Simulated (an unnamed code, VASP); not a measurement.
# Cross-check of BeTe between VASP and the unnamed code

Wanted: the spread between two codes on one cell, functional and k mesh.

Program: the unnamed code. Level of theory: plane waves, with VASP 6.6.1 beside it; single point at PBEsol. Results are calculated unless marked as measured.

### Step 1. The starting structure

It takes space group F-43m (No. 216, cubic). The conventional cell has a = 5.663 Å, b = 5.663 Å, c = 5.663 Å, α = 90.00°, β = 90.00°, γ = 90.00°. Te has 4 Be at 2.45 Å nearest. Be has 4 Te at 2.45 Å nearest. Farther neighbours and most contacts between anions are not listed.

### Step 2. The unnamed code: single point, PBEsol

The unnamed code runs on its default PAW (the set named soft_2) files.

A single point gives forces, pressure and levels at one fixed geometry, so differences don't come from the geometry; what else differs is listed under the comparison.

input.yaml

```yaml
crystal:
  lattice:
    - [0.0, 2.8314587876, 2.8314587876]
    - [2.8314587876, 0.0, 2.8314587876]
    - [2.8314587876, 2.8314587876, 0.0]
  atoms:
    - { symbol: Te, position: [0.25, 0.25, 0.25] }
    - { symbol: Be, position: [0.0, 0.0, 0.0] }
hamiltonian:
  xc: pbesol
  pseudopotentials: { kind: paw }
kpoints:
  mp_grid: { grid: [6, 6, 6] }
scf:
  occupations: { method: gaussian, width: 0.05 }
  n_extra_bands: 4
output:
  forces: true
  stress: true
  eigenvalues: true
```

Started as:

```sh
$ dft run input.yaml --threads 2 --pin off --max-ram 4608MiB --backend cpu --events-out ev --progress --plain --runs-dir out
```

Numbers of over 12 decimals in the logs are rounded to 6 here.

The log of the run:

```text
scf.n_extra_bands = 4 over 9 filled bands (N_el = 18.0): the run solves 13 bands
Engine: dft, aarch64-unknown-linux-gnu
Pseudopotentials: kind: paw
Pseudopotential: Te, paw, valence charge 16, recommended cutoff 420 eV (normal), Te.paw
Pseudopotential: Be, paw, valence charge 2, recommended cutoff 420 eV (normal), Be.paw
Functional definition: PBEsol
  exchange = pbesol_x
  correlation = pbesol_c
Crystal: 2 atoms, lattice volume = 45.401 Å³
Basis set: ecut = 420 eV, 893 PW (Γ), exchange–correlation on 54×54×54 points (8 copies of the dense FFT grid, shifted against one another)
Bands: 13, of which v1, the nominal top of the filled ones, is band 9 counted from 1 (8 counted from 0)
Symmetry: 24 space group operations
Space group: F-43m (ITA 216), of the structure as read, at distance tolerance 3.6e-5 Å
k-points: 16 of 216 (time reversal used)
Non-local potential: Te, projectors of the file, l = 0: 2, l = 1: 2, l = 2: 2, l = 3: 2
Non-local potential: Be, projectors of the file, l = 0: 2, l = 1: 2, l = 2: 1
PAW form: soft (Blöchl's): semilocal exchange-correlation on the pseudo side does not see the compensation charge
PAW frozen core: Te, regenerated for the run's functional, and the local potential with it (the file was generated under x = pbe(κ = 0.804, μ = 0.219515), c = pbe(β = 0.066725))
PAW frozen core: Be, regenerated for the run's functional, and the local potential with it (the file was generated under x = pbe(κ = 0.804, μ = 0.219515), c = pbe(β = 0.066725))
PAW one-centre angular grid: Te, 590 points (default); XC on 64 Gauss nodes
PAW one-centre angular grid: Be, 110 points (default); XC on 64 Gauss nodes
Initial density: superposition of atomic densities (neutral atoms: chi_scale 0, normalization atom), corrected by the library's trained network
Initial wavefunctions: pseudopotential atomic-orbital guess
Functional: x = pbesol(κ = 0.804, μ = 0.123457), c = pbesol(β = 0.046)
SCF iter   1: F=—  HF=-6992.553231 eV  |F-HF|=—  |Δ(HF+E_count)|=         —  Δρ=2.63e-3  dr2=4.31e-3  ethr=1.77e-3  ⟨swp⟩=6.7  Hψ=1312  notcnv=0
preconditioner: auto → none  [insulator: Δε(μ)=1.918 eV  Ē_g=10.197 eV  σ=0.050 eV  W_gap=1.00  n_scr=14 (ndim 8)  ℏωp=15.6 eV  f_vac=0.010  D(μ)=0.00/eV (n_scr^D=0)  ε∞_Penn≈3.3]
SCF iter   2: F=—  HF=-6992.551699 eV  |F-HF|=—  |Δ(HF+E_count)|=   1.53e-3  Δρ=8.08e-4  dr2=2.70e-4  ethr=2.39e-5  ⟨swp⟩=1.9  Hψ=397  notcnv=0
SCF iter   3: F=—  HF=-6992.551605 eV  |F-HF|=—  |Δ(HF+E_count)|=   9.31e-5  Δρ=3.06e-4  dr2=2.59e-5  ethr=1.50e-6  ⟨swp⟩=2.0  Hψ=352  notcnv=0
SCF iter   4: F=—  HF=-6992.551634 eV  |F-HF|=—  |Δ(HF+E_count)|=   2.91e-5  Δρ=1.04e-4  dr2=2.62e-6  ethr=1.44e-7  ⟨swp⟩=2.0  Hψ=242  notcnv=0
SCF iter   5: F=—  HF=-6992.551637 eV  |F-HF|=—  |Δ(HF+E_count)|=   2.46e-6  Δρ=1.25e-5  dr2=1.22e-7  ethr=1.45e-8  ⟨swp⟩=2.8  Hψ=344  notcnv=0
SCF iter   6: F=-6992.551637 eV  HF=-6992.551637 eV  |F-HF|=5.17e-9  |Δ(HF+E_count)|=   4.83e-8  Δρ=2.95e-6  dr2=6.24e-9  ethr=5.56e-10  ⟨swp⟩=5.8  Hψ=908  notcnv=0
SCF 1 converged in 6 iterations: F = -6992.551637 eV  dr2 = 6.24e-9
  greatest PAW one-centre occupation: 0.998 electrons in one spin orbital (limit 2), on the Te atom at site 0 (counted from 0), in its partial waves of l = 2
SCF converged after 6 iterations
Free energy (F): -6992.551637 eV
Harris-Foulkes:  -6992.551637 eV  (|F-HF|=5.17e-9)
Internal energy: -6992.551637 eV  (E = F + TS)
E sigma→0 (E₀):  -6992.551637 eV
Fermi energy:    8.047752 eV
--- Per-component energies (eV) ---
  E_band       = -272.438294
  E_kinetic    = 199.718386
  E_local      = -1385.836637  (includes V_loc(G=0)·N_el)
  E_nonlocal   = -302.836269
  E_hartree    = 861.819666
  E_xc         = -142.182105
  E_vxc        = -124.048647  (∫ρ·V_xc dr)
  E_paw        = -4642.777623  (= ΣΔE_a)
  E_vpaw       = -383.077398  (= ΣTr[D̂ρ^β])
  E_aug_tail   = -0.000188  (compensation charges beyond the density's cutoff)
  E_ewald      = -1580.841214
  E_core_change = 0.384347  (= ΣΔE_core)
  E_smearing   = -0.000000  (= −TS)
  E_closure    = -0.000000  (closes the sum)
  Σ components = -6992.551637   (vs F -6992.551637, Δ=0.00e0)
--- Forces (eV/Å), atoms counted from 1 ---
  atom   1  Te     0.00000000    -0.00000000     0.00000000
  atom   2  Be     0.00000000     0.00000000     0.00000000
  max |Σ_I F_I| component: 2.38e-16 eV/Å
--- Stress (GPa, compression-positive) ---
       -1.719456      -0.000000      -0.000000
       -0.000000      -1.719456       0.000000
       -0.000000       0.000000      -1.719456
  P = ⅓ Tr σ = -1.7195 GPa (-17.195 kbar)
--- Band table (eV; the first three rows and the last of 16) ---
  k-point 0: bands = [... 5 lower, -5.1331, 7.0933, 7.0933, 7.0933, 10.7024, 10.7244, 10.7244, 10.7244]
  k-point 1: bands = [... 5 lower, -4.8808, 5.1183, 6.7262, 6.7262, 10.4914, 11.2549, 11.2549, 12.7374]
  k-point 2: bands = [... 5 lower, -4.2527, 2.6971, 6.1988, 6.1988, 10.2024, 11.7073, 11.7073, 14.7346]
  k-point 15: bands = [... 5 lower, -3.3340, 2.3954, 3.7683, 4.0635, 10.7346, 11.3430, 14.3384, 14.6677]
```

Wall time 0.78 s (2 threads of Arm Neoverse V1, shared host); peak memory 0.28 GiB; 1.3 s of CPU time.

Reading the cycles: dr2 is the Hartree energy of the density residual (eV), the measure of convergence; HF is the Harris–Foulkes estimate of the energy, which meets the free energy F at convergence.

The run ends at a pressure of -1.72 GPa.

### Step 3. VASP: single point, PBEsol

The same cell, functional, mesh and smearing now go to VASP, with its own data sets and cutoff.

Lines of VASP's logs that name or quote its potential files are left out.

INCAR

```
SYSTEM = BeTe
PREC = Accurate
ENCUT = 400
EDIFF = 1E-05
NELM = 100
ISMEAR = 0
SIGMA = 0.05
LREAL = .FALSE.
ALGO = Normal
GGA = PS
NBANDS = 10
LORBIT = 11
LWAVE = .FALSE.
LCHARG = .FALSE.
KPAR = 2
```

POSCAR

```
BeTe
1.0
    0.0000000000      2.8314587876      2.8314587876
    2.8314587876      0.0000000000      2.8314587876
    2.8314587876      2.8314587876      0.0000000000
Te Be
1 1
Direct
    0.2500000000      0.2500000000      0.2500000000
    0.0000000000      0.0000000000      0.0000000000
```

KPOINTS

```
Automatic mesh
0
Gamma
6 6 6
0 0 0
```

The projector-augmented-wave data sets are Te and Be (PBE family, release 64).

Started as:

```sh
$ mpirun -np 2 vasp_std
```

The log of the run:

```text
[banner, memory and clock lines left out]
running    2 mpi-ranks, on    1 nodes
 distrk:  each k-point on    1 cores,    2 groups
 distr:  one band on    1 cores,    1 groups

 POSCAR found type information on POSCAR TeBe
 POSCAR found :  2 types and       2 ions
|                                                                             |
|               ----> ADVICE to this user running VASP <----                  |
|                                                                             |
|     You enforced a specific xc type in the INCAR file but a different       |
|     [... a line on the potential file left out ...]
|     I HOPE YOU KNOW WHAT YOU ARE DOING!                                     |
|                                                                             |

 LDA part: xc-table for (Slater+PW92), standard interpolation
 POSCAR, INCAR and KPOINTS ok, starting setup
 FFT: planning ... GRIDC
 FFT: planning ... GRID_SOFT
 FFT: planning ... GRID
 WAVECAR not read
 entering main loop
       N       E                     dE             d eps       ncg     rms          rms(c)
DAV:   1     0.179655540115E+02    0.17966E+02   -0.30315E+03   320   0.539E+02
DAV:   2    -0.733453710279E+01   -0.25300E+02   -0.23792E+02   438   0.848E+01
DAV:   3    -0.831851281081E+01   -0.98398E+00   -0.98296E+00   406   0.196E+01
DAV:   4    -0.832801070238E+01   -0.94979E-02   -0.94974E-02   440   0.221E+00
DAV:   5    -0.832813212048E+01   -0.12142E-03   -0.12142E-03   410   0.190E-01    0.384E+00
DAV:   6    -0.823601087810E+01    0.92121E-01   -0.84042E-02   360   0.122E+00    0.231E+00
DAV:   7    -0.820241179080E+01    0.33599E-01   -0.89399E-02   374   0.137E+00    0.369E-01
DAV:   8    -0.820256967272E+01   -0.15788E-03   -0.42886E-03   362   0.394E-01    0.782E-02
DAV:   9    -0.820267577310E+01   -0.10610E-03   -0.16649E-04   394   0.866E-02    0.191E-02
DAV:  10    -0.820268890993E+01   -0.13137E-04   -0.25750E-05   362   0.253E-02    0.105E-02
DAV:  11    -0.820268988226E+01   -0.97233E-06   -0.72703E-07   218   0.599E-03
   1 F= -.82026899E+01 E0= -.82026899E+01  d E =-.630745E-15
```

From OUTCAR (step 3):

```text
ion  position               nearest neighbor table
   1  0.250  0.250  0.250-   2 2.45   2 2.45   2 2.45   2 2.45
   2  0.000  0.000  0.000-   1 2.45   1 2.45   1 2.45   1 2.45

  LATTYP: Found a face centered cubic cell.
 ALAT       =     5.6629175752

 Subroutine GETGRP returns: Found 24 space group operations
 (whereof 24 operations were pure point group operations)

The static configuration has the point symmetry T_d .

 Found     16 irreducible k-points:

   k-points           NKPTS =     16   k-points in BZ     NKDIM =     16   number of bands    NBANDS=     10

   dimension x,y,z NGX =    28 NGY =   28 NGZ =   28
   dimension x,y,z NGXF=    56 NGYF=   56 NGZF=   56

   ENCUT  =  400.0 eV  29.40 Ry    5.42 a.u.   6.53  6.53  6.53*2*pi/ulx,y,z

   NELECT =       8.0000    total number of electrons

 k-points in reciprocal lattice and weights: Automatic mesh
   0.00000000  0.00000000  0.00000000       0.005
   0.16666667  0.00000000  0.00000000       0.037
   0.33333333  0.00000000  0.00000000       0.037
   0.50000000  0.00000000  0.00000000       0.019
   0.16666667  0.16666667  0.00000000       0.028
   0.33333333  0.16666667  0.00000000       0.111
   0.50000000  0.16666667  0.00000000       0.111
  -0.33333333  0.16666667  0.00000000       0.111
  -0.16666667  0.16666667  0.00000000       0.056
[...]
-0.33333333  0.33333333  0.16666667       0.111
  -0.33333333  0.50000000  0.16666667       0.056

 average (electrostatic) potential at core
       1 -88.7579       2 -35.0918

 E-fermi :   5.0846

 k-point     1 :       0.0000    0.0000    0.0000
  band No.  band energies     occupation
      1      -7.4015      2.00000
      2       4.8241      2.00000
      3       4.8241      2.00000
      4       4.8241      2.00000
      5       8.4341      0.00000
      6       8.4341      0.00000
      7       8.4341      0.00000
      8       8.4369      0.00000
      9      12.9849      0.00000
    ...

 k-point     2 :       0.1667    0.0000    0.0000
  band No.  band energies     occupation
      1      -7.1484      2.00000
      2       2.8438      2.00000
      3       4.4550      2.00000
      4       4.4550      2.00000
      5       8.2113      0.00000
      6       8.9646      0.00000
      7       8.9646      0.00000
      8      10.4650      0.00000
      9      13.6020      0.00000
    ...

 k-point     3 :       0.3333    0.0000    0.0000
  band No.  band energies     occupation
      1      -6.5177      2.00000
      2       0.4172      2.00000
      3       3.9256      2.00000
      4       3.9256      2.00000
      5       7.9238      0.00000
      6       9.4129      0.00000
      7       9.4129      0.00000
      8      12.4550      0.00000
      9      13.9869      0.00000
    ...

  Total       -0.4222139     -0.4222139     -0.4222139      0.0000000      0.0000000      0.0000000
  in kB      -14.8998668    -14.8998668    -14.8998668      0.0000000      0.0000000      0.0000000
  external PRESSURE =     -14.8998668 kB  Pullay stress =       0.0000000 kB

  energy-cutoff  :      400.00
  volume of cell :       45.40
      direct lattice vectors                 reciprocal lattice vectors
     0.000000000  2.831458788  2.831458788    -0.176587419  0.176587419  0.176587419
     2.831458788  0.000000000  2.831458788     0.176587419 -0.176587419  0.176587419
     2.831458788  2.831458788  0.000000000     0.176587419  0.176587419 -0.176587419

 POSITION                                       TOTAL-FORCE (eV/Angst)
 -----------------------------------------------------------------------------------
      1.41573      1.41573      1.41573         0.000000      0.000000      0.000000
      0.00000      0.00000      0.00000        -0.000000     -0.000000     -0.000000
 -----------------------------------------------------------------------------------
    total drift:                                0.000000      0.000000      0.000000

  FREE ENERGIE OF THE ION-ELECTRON SYSTEM (eV)
  ---------------------------------------------------
  free  energy   TOTEN  =        -8.2026898823 eV

  energy  without entropy=       -8.2026898823  energy(sigma->0) =       -8.20268988

 total charge
# of ion       s       p       d       tot
------------------------------------------
    1        1.333   2.129   0.031   3.494
    2        0.367   0.556   0.000   0.923
--------------------------------------------------
tot          1.700   2.686   0.031   4.417

[... 3 further parts left out ...]
```

The run ends at a pressure of -1.49 GPa.

### Step 4. Comparison

Known differences besides the potentials themselves: the data sets hold 18 valence electrons in the unnamed code (default PAW (the set named soft_2) files) and 8 in VASP; the cutoff is 420 eV in the unnamed code and 400 eV in VASP; the unnamed code makes its cores anew for this functional, VASP keeps those of its PBE data sets; VASP leaves aspherical gradient terms in its spheres out (LASPH is not set), the unnamed code keeps them. Total energies have different zeros and are not compared.

Both answers:

```
              quantity  unnamed  VASP  difference
        pressure (GPa)   -1.72  -1.49       -0.23
gap on the k mesh (eV)   1.909  1.891      +0.018
```

A gap on the mesh is an upper bound, since the band edges may lie between its points.

### Step 5. What came out

```yaml
difference_in_gap_on_the_k_mesh_single_point_pbesol: 0.018 eV
```

What this shows: The difference in gap on the k mesh is 0.018 eV (single point, PBEsol), within the 0.08 eV picked in this series as the mark of a large difference. Such differences can come from data sets, numerical settings and the points named under the comparisons, not from the functional's error against experiment.

[Lines on the potential files, build, host, timing and source positions are cut from VASP's logs without a mark.]

[Logs are printed without paths, hosts, clocks, repeated set-up lines and the standing remarks that a program may print on its own settings, such as how far it seeks lower states.]

[Hosts, paths, dates, database ids (printed as entryN), source tags and the programs' standing remarks are cut or masked in the printed files.]
